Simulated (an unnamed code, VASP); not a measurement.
## Cross-check of ScCu between VASP and the unnamed code

One calculation is typed for both programs; each brings its own data sets. How far apart do they land? The cell is taken from a series of runs on this material, whose earlier steps may have relaxed, scaled, displaced or heated it; both programs get it as it stands.

Program: the unnamed code. Level of theory: plane waves, with VASP 6.6.1 beside it; PBE. Results are calculated unless marked as measured.

**1. The starting structure**

Symmetry: Pm-3m, No. 221, cubic system. The conventional cell has a = 3.256 Å, b = 3.256 Å, c = 3.256 Å, α = 90.00°, β = 90.00°, γ = 90.00°. Nearest to Sc lie 8 Cu at 2.82 Å. Nearest to Cu lie 8 Sc at 2.82 Å. Farther neighbours are not listed.

Structure file:

```cif
data_structure
_symmetry_space_group_name_H-M 'P 1'
_symmetry_Int_Tables_number 1
_cell_length_a 3.2560
_cell_length_b 3.2560
_cell_length_c 3.2560
_cell_angle_alpha 90.000
_cell_angle_beta 90.000
_cell_angle_gamma 90.000
_cell_volume 34.52
loop_
_atom_site_label
_atom_site_type_symbol
_atom_site_fract_x
_atom_site_fract_y
_atom_site_fract_z
_atom_site_occupancy
Sc1 Sc 0.50000 0.50000 0.50000 1
Cu2 Cu 0.00000 0.00000 0.00000 1
```

**2. VASP: single point, PBE**

With cell and atoms fixed, the geometry can't cause a difference; cores, projectors, grids and the points listed under the comparison can.

Lines of VASP's logs that name or quote its potential files are left out.

Input file INCAR:

```
SYSTEM = ScCu
PREC = Accurate ; ENCUT = 520
EDIFF = 1E-6 ; ISMEAR = -1
SIGMA = 0.1 ; LREAL = .False.
LASPH = .True. ; NELM = 150
ALGO = Normal ; ISIF = 2
LWAVE = .False. ; LCHARG = .False.
ISPIN = 2 ; MAGMOM = 0 0.409
LORBIT = 11 ; NUPDOWN = 0.409
LMAXMIX = 4 ; GGA = PE
NBANDS = 22
```

Input file POSCAR:

```
ScCu
1.0
    3.2560000000      0.0000000000      0.0000000000
    0.0000000000      3.2560000000      0.0000000000
    0.0000000000      0.0000000000      3.2560000000
Sc Cu
1 1
Direct
    0.5000000000      0.5000000000      0.5000000000
    0.0000000000      0.0000000000      0.0000000000
```

Input file KPOINTS:

```
regular mesh
0
Gamma
  7 7 7
  0 0 0
```

The projector-augmented-wave data sets are Sc_sv and Cu (PBE family, release 64).

Run with:

```sh
$ mpirun -np 1 vasp_std > vasp.out
```

Numbers of over 12 decimals in the logs are rounded to 6 here.

What it wrote:

```text
[banner, memory and clock lines left out]
POSCAR found type information on POSCAR ScCu
 POSCAR found :  2 types and       2 ions
 LDA part: xc-table for (Slater+PW92), standard interpolation
 POSCAR, INCAR and KPOINTS ok, starting setup
 FFT: planning ... GRIDC
 FFT: planning ... GRID_SOFT
 FFT: planning ... GRID
 WAVECAR not read
 entering main loop
N       E                     dE             d eps       ncg     rms          rms(c)
DAV:   1     0.202866118509E+03    0.20287E+03   -0.10629E+04  1848   0.131E+03
DAV:   2    -0.256997452902E+01   -0.20544E+03   -0.19767E+03  1760   0.335E+02
DAV:   3    -0.122793054336E+02   -0.97093E+01   -0.94650E+01  2074   0.932E+01
DAV:   4    -0.124538384850E+02   -0.17453E+00   -0.17446E+00  2246   0.132E+01
DAV:   5    -0.124563976220E+02   -0.25591E-02   -0.25591E-02  2254   0.141E+00    0.120E+01
DAV:   6    -0.121557883582E+02    0.30061E+00   -0.16244E+01  2138   0.808E+01    0.767E+00
DAV:   7    -0.105537020995E+02    0.16021E+01   -0.42720E+00  2216   0.374E+01    0.146E+00
DAV:   8    -0.105273478868E+02    0.26354E-01   -0.17517E-01  2734   0.363E+00    0.110E+00
DAV:   9    -0.105220402916E+02    0.53076E-02   -0.11818E-01  2428   0.680E+00    0.741E-01
DAV:  10    -0.105108223105E+02    0.11218E-01   -0.26231E-02  2460   0.308E+00    0.822E-02
DAV:  11    -0.105109359453E+02   -0.11363E-03   -0.84758E-04  2914   0.368E-01    0.473E-02
DAV:  12    -0.105109049687E+02    0.30977E-04   -0.56927E-05  2682   0.125E-01    0.202E-02
DAV:  13    -0.105108981578E+02    0.68109E-05   -0.21374E-05  2894   0.767E-02    0.442E-03
DAV:  14    -0.105108981576E+02    0.23965E-09   -0.12566E-06  1306   0.112E-02
   1 F= -.10510898E+02 E0= -.10479998E+02  d E =-.618003E-01  mag=     0.4090
```

OUTCAR, selected parts (step 2):

```text
 ion  position               nearest neighbor table
   1  0.500  0.500  0.500-   2 2.82   2 2.82   2 2.82   2 2.82   2 2.82   2 2.82   2 2.82   2 2.82

   2  0.000  0.000  0.000-   1 2.82   1 2.82   1 2.82   1 2.82   1 2.82   1 2.82   1 2.82   1 2.82

The overall configuration has the point symmetry O_h .

----------------------------------------------------------------------------------------

  volume of cell :      34.5186

  direct lattice vectors                    reciprocal lattice vectors
     3.256000000  0.000000000  0.000000000     0.307125307  0.000000000  0.000000000
     0.000000000  3.256000000  0.000000000     0.000000000  0.307125307  0.000000000
     0.000000000  0.000000000  3.256000000     0.000000000  0.000000000  0.307125307

 Following reciprocal coordinates:
            Coordinates               Weight
  0.000000  0.000000  0.000000      1.000000
  0.142857  0.000000  0.000000      6.000000
  0.285714  0.000000  0.000000      6.000000
  0.428571  0.000000  0.000000      6.000000
  0.142857  0.142857  0.000000     12.000000
  0.285714  0.142857  0.000000     24.000000
  0.428571  0.142857  0.000000     24.000000
  0.285714  0.285714  0.000000     12.000000
  0.428571  0.285714  0.000000     24.000000
  0.428571  0.428571  0.000000     12.000000
  0.142857  0.142857  0.142857      8.000000
  0.285714  0.142857  0.142857     24.000000
  0.428571  0.142857  0.142857     24.000000
  0.285714  0.285714  0.142857     24.000000
  0.428571  0.285714  0.142857     48.000000
  0.428571  0.428571  0.142857     24.000000
[...]
3     -22.6245      1.00000
      4     -22.6213      1.00000
      5       0.3365      1.00000
      6       2.0590      1.00000
      7       2.1247      1.00000
      8       2.3834      1.00000
      9       2.4090      1.00000
     10       2.5019      1.00000
     11       5.6102      0.10821
     12       6.2142      0.00029
     13       7.2773      0.00000
     14       7.3795      0.00000
     15       8.2490      0.00000
     16      10.6374      0.00000
     17      13.4306      0.00000
     18      13.6848      0.00000
     19      18.7799      0.00000
     20      19.4533      0.00000
     21      21.0005      0.00000
     22      21.0764      0.00000

 k-point    13 :       0.4286    0.1429    0.1429
  band No.  band energies     occupation
      1     -44.0494      1.00000
      2     -22.8034      1.00000
      3     -22.6166      1.00000
      4     -22.6142      1.00000
      5       1.3318      1.00000
      6       2.0624      1.00000
      7       2.1589      1.00000
      8       2.3261      1.00000
      9       2.4656      1.00000
     10       2.8517      1.00000
     11       4.1359      1.00000
     12       6.3483      0.00008
     13       6.6881      0.00000
     14       7.6398      0.00000
     15       8.3807      0.00000
     16       9.9287      0.00000
     17      14.5909      0.00000
     18      14.9613      0.00000
     19      17.1916      0.00000
     20      17.5764      0.00000
     21      20.7851      0.00000
     22      20.9527      0.00000

 k-point    14 :       0.2857    0.2857    0.1429
  band No.  band energies     occupation
      1     -44.0478      1.00000
      2     -22.7197      1.00000
      3     -22.7125      1.00000
      4     -22.6136      1.00000
      5       1.0123      1.00000
      6       2.0531      1.00000
      7       2.2990      1.00000
      8       2.3609      1.00000
      9       2.3679      1.00000
     10       2.4406      1.00000
     11       5.7357      0.03344
     12       5.9551      0.00384
     13       7.1045      0.00000
     14       7.5726      0.00000
     15       8.0004      0.00000
     16      10.9065      0.00000
     17      12.1291      0.00000
     18      14.2868      0.00000
     19      16.7969      0.00000
     20      19.6565      0.00000
     21      19.9219      0.00000
     22      21.1998      0.00000

 k-point    15 :       0.4286    0.2857    0.1429
  band No.  band energies     occupation
      1     -44.0408      1.00000
      2     -22.7897      1.00000
      3     -22.7065      1.00000
      4     -22.6061      1.00000
      5       1.5935      1.00000
      6       1.9157      1.00000
      7       2.2534      1.00000
      8       2.3184      1.00000
      9       2.4369      1.00000
     10       3.0961      1.00000
     11       4.6399      0.99950
     12       6.0419      0.00162
     13       6.9408      0.00000
     14       8.0686      0.00000
     15       8.2359      0.00000
     16      10.0410      0.00000
     17      12.7083      0.00000
     18      14.8227      0.00000
     19      15.2358      0.00000
     20      18.0228      0.00000
     21      19.6259      0.00000
     22      22.3633      0.00000

------------------------ aborting loop because EDIFF is reached ----------------------------------------

  FORCE on cell =-STRESS in cart. coord.  units (eV):
  Direction    XX          YY          ZZ          XY          YZ          ZX
  --------------------------------------------------------------------------------------
  augment   123.72155   123.72155   123.72155     0.00000    -0.00000     0.00000
  -------------------------------------------------------------------------------------
  Total        0.2235707      0.2235707      0.2235707      0.0000000      0.0000000      0.0000000
  in kB       10.3770108     10.3770108     10.3770108      0.0000000      0.0000000      0.0000000
  external PRESSURE =      10.3770108 kB  Pullay stress =       0.0000000 kB

 VOLUME and BASIS-vectors are now :
 -----------------------------------------------------------------------------
  energy-cutoff  :      520.00
  volume of cell :       34.52
      direct lattice vectors                 reciprocal lattice vectors
     3.256000000  0.000000000  0.000000000     0.307125307  0.000000000  0.000000000
     0.000000000  3.256000000  0.000000000     0.000000000  0.307125307  0.000000000
     0.000000000  0.000000000  3.256000000     0.000000000  0.000000000  0.307125307

 POSITION                                       TOTAL-FORCE (eV/Angst)
 -----------------------------------------------------------------------------------
      1.62800      1.62800      1.62800         0.000000      0.000000      0.000000
      0.00000      0.00000      0.00000         0.000000      0.000000      0.000000
 -----------------------------------------------------------------------------------
    total drift:                                0.000000      0.000000     -0.000000

  FREE ENERGIE OF THE ION-ELECTRON SYSTEM (eV)
  ---------------------------------------------------
  free  energy   TOTEN  =       -10.5108981576 eV

  energy  without entropy=      -10.4490978238  energy(sigma->0) =      -10.47999799

 total charge
# of ion       s       p       d       tot
------------------------------------------
    1        2.250   6.148   1.002   9.399
    2        0.532   0.339   9.099   9.969
--------------------------------------------------
tot          2.782   6.487  10.100  19.369

 magnetization (x)
# of ion       s       p       d       tot
------------------------------------------
    1        0.009   0.021   0.159   0.189
    2        0.003   0.038   0.031   0.071
--------------------------------------------------
tot          0.011   0.059   0.190   0.260

[... 5 further parts left out ...]
```

The run ends at a pressure of 1.04 GPa.

**3. The unnamed code: single point, PBE**

The unnamed code runs on its default PAW (the set named soft_2) files.

The same cell, functional, mesh and smearing now go to the unnamed code.

Input file input.yaml:

```yaml
crystal:
  lattice:
    - [3.256, 0.0, 0.0]
    - [0.0, 3.256, 0.0]
    - [0.0, 0.0, 3.256]
  atoms:
    - { symbol: Sc, position: [0.5, 0.5, 0.5] }
    - { symbol: Cu, position: [0.0, 0.0, 0.0], spin: 0.409 }
magnetization:
  spin_polarized: true
  initial_magnetization: 0.409
  spin_locking: { lock_magnetization: hard }
kpoints:
  mp_grid: { grid: [7, 7, 7] }
hamiltonian:
  xc: pbe
scf:
  occupations: { method: fermi_dirac, width: 0.1 }
  max_iter: 120
  convergence: { dr2_threshold: 1.0e-08 }
basis:
  ecutwfc: 420.0
```

Run with:

```sh
$ dft run input.yaml --threads 1 --pin off --max-ram 2048MiB --backend cpu --events-out ev --progress --plain --runs-dir out
```

What it wrote:

```text
Engine: dft, x86_64-unknown-linux-gnu
Pseudopotentials: kind: paw
Pseudopotential: Sc, paw, valence charge 11, recommended cutoff 420 eV (normal), Sc.paw
Pseudopotential: Cu, paw, valence charge 19, recommended cutoff 420 eV (normal), Cu.paw
Functional definition: PBE
  parameter kappa = 0.804
  parameter beta = 0.066725
  exchange = pbe_x(kappa = kappa, mu = beta*pi^2/3)
  correlation = pbe_c(beta = beta)
Crystal: 2 atoms, lattice volume = 34.519 Å³
Basis set: ecut = 420 eV, 691 PW (Γ)
Bands: 20, of which v1, the nominal top of the filled ones, is band 15 counted from 1 (14 counted from 0)
Symmetry: 48 space group operations
Space group: Pm-3m (ITA 221), of the structure as read, at distance tolerance 3.3e-5 Å
Magnetic group: BNS 221.92 (UNI 1594), of the structure as read, at distance tolerance 3.3e-5 Å
k-points: 20 of 343
Non-local potential: Sc, projectors of the file, l = 0: 3, l = 1: 2, l = 2: 3, l = 3: 1
Non-local potential: Cu, projectors of the file, l = 0: 3, l = 1: 2, l = 2: 3, l = 3: 1
PAW form: soft (Blöchl's): semilocal exchange-correlation on the pseudo side does not see the compensation charge
PAW one-centre angular grid: Sc, 590 points (default); XC on 64 Gauss nodes
PAW one-centre angular grid: Cu, 590 points (default); XC on 64 Gauss nodes
Initial density: superposition of atomic densities (chi_scale 0.1, normalization cell)
Starting moments: Σ|m| = 0.409 μB on 1 of 2 sites
Initial wavefunctions: pseudopotential atomic-orbital guess
Functional: x = pbe(κ = 0.804, μ = 0.219515), c = pbe(β = 0.066725)
SCF iter   1: F=—  HF=-8764.097403 eV  |F-HF|=—  |Δ(HF+E_count)|=         —  Δρ=1.85e-1 (↑1.85e-1 ↓1.80e-1)  dr2=3.52e1  dr2_m=5.05e-3  M=0.409 μB ∫|m|=0.410 μB  β_m=0.30  ethr=3.10e-3  ⟨swp⟩=3.6  Hψ=2929  notcnv=0
preconditioner: auto → none  [metal: Δε(μ)=0.037 eV  Ē_g=4.262 eV  σ=0.100 eV  W_gap=0.09  n_scr=6 (ndim 8)  ℏωp=23.6 eV  f_vac=0.000  D(μ)=2.96/eV (n_scr^D=32)  sad-step TF]
SCF iter   2: F=—  HF=-8763.389968 eV  |F-HF|=—  |Δ(HF+E_count)|=   7.07e-1  Δρ=1.07e-1 (↑5.29e-2 ↓1.07e-1)  dr2=5.04e0  dr2_m=2.56e-1  M=0.409 μB ∫|m|=0.409 μB  β_m=0.25  ethr=3.10e-3  ⟨swp⟩=3.0  Hψ=2295  notcnv=0
SCF iter   3: F=—  HF=-8761.739682 eV  |F-HF|=—  |Δ(HF+E_count)|=    1.65e0  Δρ=4.12e-2 (↑1.23e-2 ↓4.12e-2)  dr2=4.91e-1  dr2_m=1.35e-1  M=0.409 μB ∫|m|=0.409 μB  β_m=0.41  ethr=3.10e-3  ⟨swp⟩=2.0  Hψ=1920  notcnv=0
SCF iter   4: F=—  HF=-8761.597085 eV  |F-HF|=—  |Δ(HF+E_count)|=   1.43e-1  Δρ=3.05e-2 (↑3.05e-2 ↓1.24e-2)  dr2=5.71e-1  dr2_m=2.70e-2  M=0.409 μB ∫|m|=0.409 μB  β_m=0.41  ethr=1.64e-3  ⟨swp⟩=2.9  Hψ=1881  notcnv=0
SCF iter   5: F=—  HF=-8761.534658 eV  |F-HF|=—  |Δ(HF+E_count)|=   6.24e-2  Δρ=9.45e-3 (↑9.45e-3 ↓2.81e-3)  dr2=1.65e-2  dr2_m=1.12e-2  M=0.409 μB ∫|m|=0.409 μB  β_m=0.51  ethr=1.64e-3  ⟨swp⟩=2.0  Hψ=1089  notcnv=0
SCF iter   6: F=—  HF=-8761.538527 eV  |F-HF|=—  |Δ(HF+E_count)|=   3.87e-3  Δρ=6.16e-3 (↑2.71e-3 ↓6.16e-3)  dr2=2.13e-2  dr2_m=9.76e-4  M=0.409 μB ∫|m|=0.409 μB  β_m=0.59  ethr=5.50e-5  ⟨swp⟩=2.0  Hψ=1276  notcnv=0
SCF iter   7: F=—  HF=-8761.537271 eV  |F-HF|=—  |Δ(HF+E_count)|=   1.26e-3  Δρ=3.77e-3 (↑1.75e-3 ↓3.77e-3)  dr2=9.10e-3  dr2_m=3.33e-4  M=0.409 μB ∫|m|=0.409 μB  β_m=0.79  ethr=5.50e-5  ⟨swp⟩=1.0  Hψ=832  notcnv=0
SCF iter   8: F=—  HF=-8761.536276 eV  |F-HF|=—  |Δ(HF+E_count)|=   9.95e-4  Δρ=1.27e-3 (↑6.30e-4 ↓1.27e-3)  dr2=1.17e-3  dr2_m=3.32e-5  M=0.409 μB ∫|m|=0.409 μB  β_m=0.90  ethr=3.03e-5  ⟨swp⟩=1.0  Hψ=802  notcnv=0
SCF iter   9: F=—  HF=-8761.536120 eV  |F-HF|=—  |Δ(HF+E_count)|=   1.56e-4  Δρ=1.74e-4 (↑1.19e-4 ↓1.74e-4)  dr2=2.58e-5  dr2_m=2.54e-7  M=0.409 μB ∫|m|=0.409 μB  β_m=0.95  ethr=3.90e-6  ⟨swp⟩=1.2  Hψ=885  notcnv=0
SCF iter  10: F=—  HF=-8761.536115 eV  |F-HF|=—  |Δ(HF+E_count)|=   5.50e-6  Δρ=1.66e-5 (↑1.66e-5 ↓1.55e-5)  dr2=2.29e-7  dr2_m=1.71e-9  M=0.409 μB ∫|m|=0.409 μB  β_m=0.97  ethr=8.61e-8  ⟨swp⟩=1.6  Hψ=879  notcnv=0
SCF iter  11: F=—  HF=-8761.536117 eV  |F-HF|=—  |Δ(HF+E_count)|=   2.48e-6  Δρ=8.19e-7 (↑4.29e-7 ↓8.19e-7)  dr2=1.32e-10  dr2_m=7.12e-11  M=0.409 μB ∫|m|=0.409 μB  β_m=0.97  ethr=3.33e-11  ⟨swp⟩=1.8  Hψ=2180  notcnv=0
SCF iter  12: F=-8761.536117 eV  HF=-8761.536117 eV  |F-HF|=5.09e-11  |Δ(HF+E_count)|=  2.09e-10  Δρ=2.17e-7 (↑2.08e-7 ↓2.17e-7)  dr2=3.87e-11  dr2_m=2.51e-12  M=0.409 μB ∫|m|=0.409 μB  ethr=1.00e-12  ⟨swp⟩=2.3  Hψ=1602  notcnv=0
SCF 1 converged in 12 iterations: F = -8761.536117 eV  dr2 = 3.87e-11
  greatest PAW one-centre occupation: 1.000 electrons in one spin orbital (limit 2), on the Cu atom at site 1 (counted from 0), in its partial waves of l = 0
SCF converged after 12 iterations
Stability checked in part: among states of this total moment the steps that led to this state did not find it unstable. No probe was made; neither looks for a lower state of another moment (fixed_total_moment; see scf.lower_state_search)
Magnetization: 0.4090 μB (15.2045 up, 14.7955 down)
Absolute magnetization: 0.4099 μB (∫|ρ↑−ρ↓|, with the PAW one-centre terms)
Spin contamination: 0.0004 ħ² per cell (⟨S²⟩ above its minimum at these occupations)
Per-site moments (μB) at R_I (Å): [(0.168429, 1.163159), (0.084914, 1.163159)]
Free energy (F): -8761.536117 eV
Harris-Foulkes:  -8761.536117 eV  (|F-HF|=5.09e-11)
Internal energy: -8761.475227 eV  (E = F + TS)
E sigma→0 (E₀):  -8761.505672 eV
Entropy (-TS):   -0.060890 eV (-30.445 meV/atom)
Fermi energy:    12.640729 (↑ 12.760647, ↓ 12.520810) eV
--- Per-component energies (eV) ---
  E_band       = -579.535114
  E_kinetic    = 560.907423
  E_local      = -5629.457956  (includes V_loc(G=0)·N_el)
  E_nonlocal   = 467.197646
  E_hartree    = 2414.085218
  E_xc         = -194.473220
  E_vxc        = -245.463066  (∫ρ·V_xc dr)
  E_paw        = -2614.451464  (= ΣΔE_a)
  E_vpaw       = -560.889320  (= ΣTr[D̂ρ^β])
  E_aug_tail   = 0.000244  (compensation charges beyond the density's cutoff)
  E_ewald      = -3765.283118
  E_smearing   = -0.060890  (= −TS)
  E_closure    = -0.000000  (closes the sum)
  Σ components = -8761.536117   (vs F -8761.536117, Δ=0.00e0)
```

Elapsed: 2.1 s, on 1 thread of Intel Xeon Platinum 8259CL at 2.50GHz (Skylake/Cascade Lake), shared host; peak memory 0.34 GiB.

The column dr2 measures how far the density is from self-consistency, as an energy; F and HF (Harris–Foulkes) agree once it is small.

**4. Comparison**

Known differences besides the potentials themselves: the data sets hold 30 valence electrons in the unnamed code (on its default PAW (the set named soft_2) files) and 22 in VASP; the cutoff is 420 eV in the unnamed code and 520 eV in VASP; site moments are counted in spheres of each program's own size. Total energies have different zeros and are not compared.

The two programs side by side:

```tsv
quantity	unnamed code	VASP	difference
total moment, fixed by the input (μB)	0.41	0.41	0.00
moment on Sc1 (μB)	0.17	0.19	-0.02
moment on Cu2 (μB)	0.09	0.07	+0.01
```

**5. Results**

```yaml
difference_in_moment_on_sc1_single_point_pbe: -0.021 μB
```

What this shows: The difference in moment on Sc1 is -0.021 μB (single point, PBE). The data sets hold unlike numbers of valence electrons (30 in the unnamed code and 22 in VASP), so part of the differences may come from the potentials. Such differences can come from data sets, numerical settings and the points named under the comparisons, not from the functional's error against experiment.

[Lines on the potential files, build, host, timing and source positions are cut from VASP's logs without a mark.]

[Logs are printed without paths, hosts, clocks, repeated set-up lines and the standing remarks that a program may print on its own settings, such as how far it seeks lower states.]

[Hosts, paths, dates, database ids (printed as entryN), source tags and the programs' standing remarks are cut or masked in the printed files.]

[VASP runs that did not converge can be left out without a line of their own.]
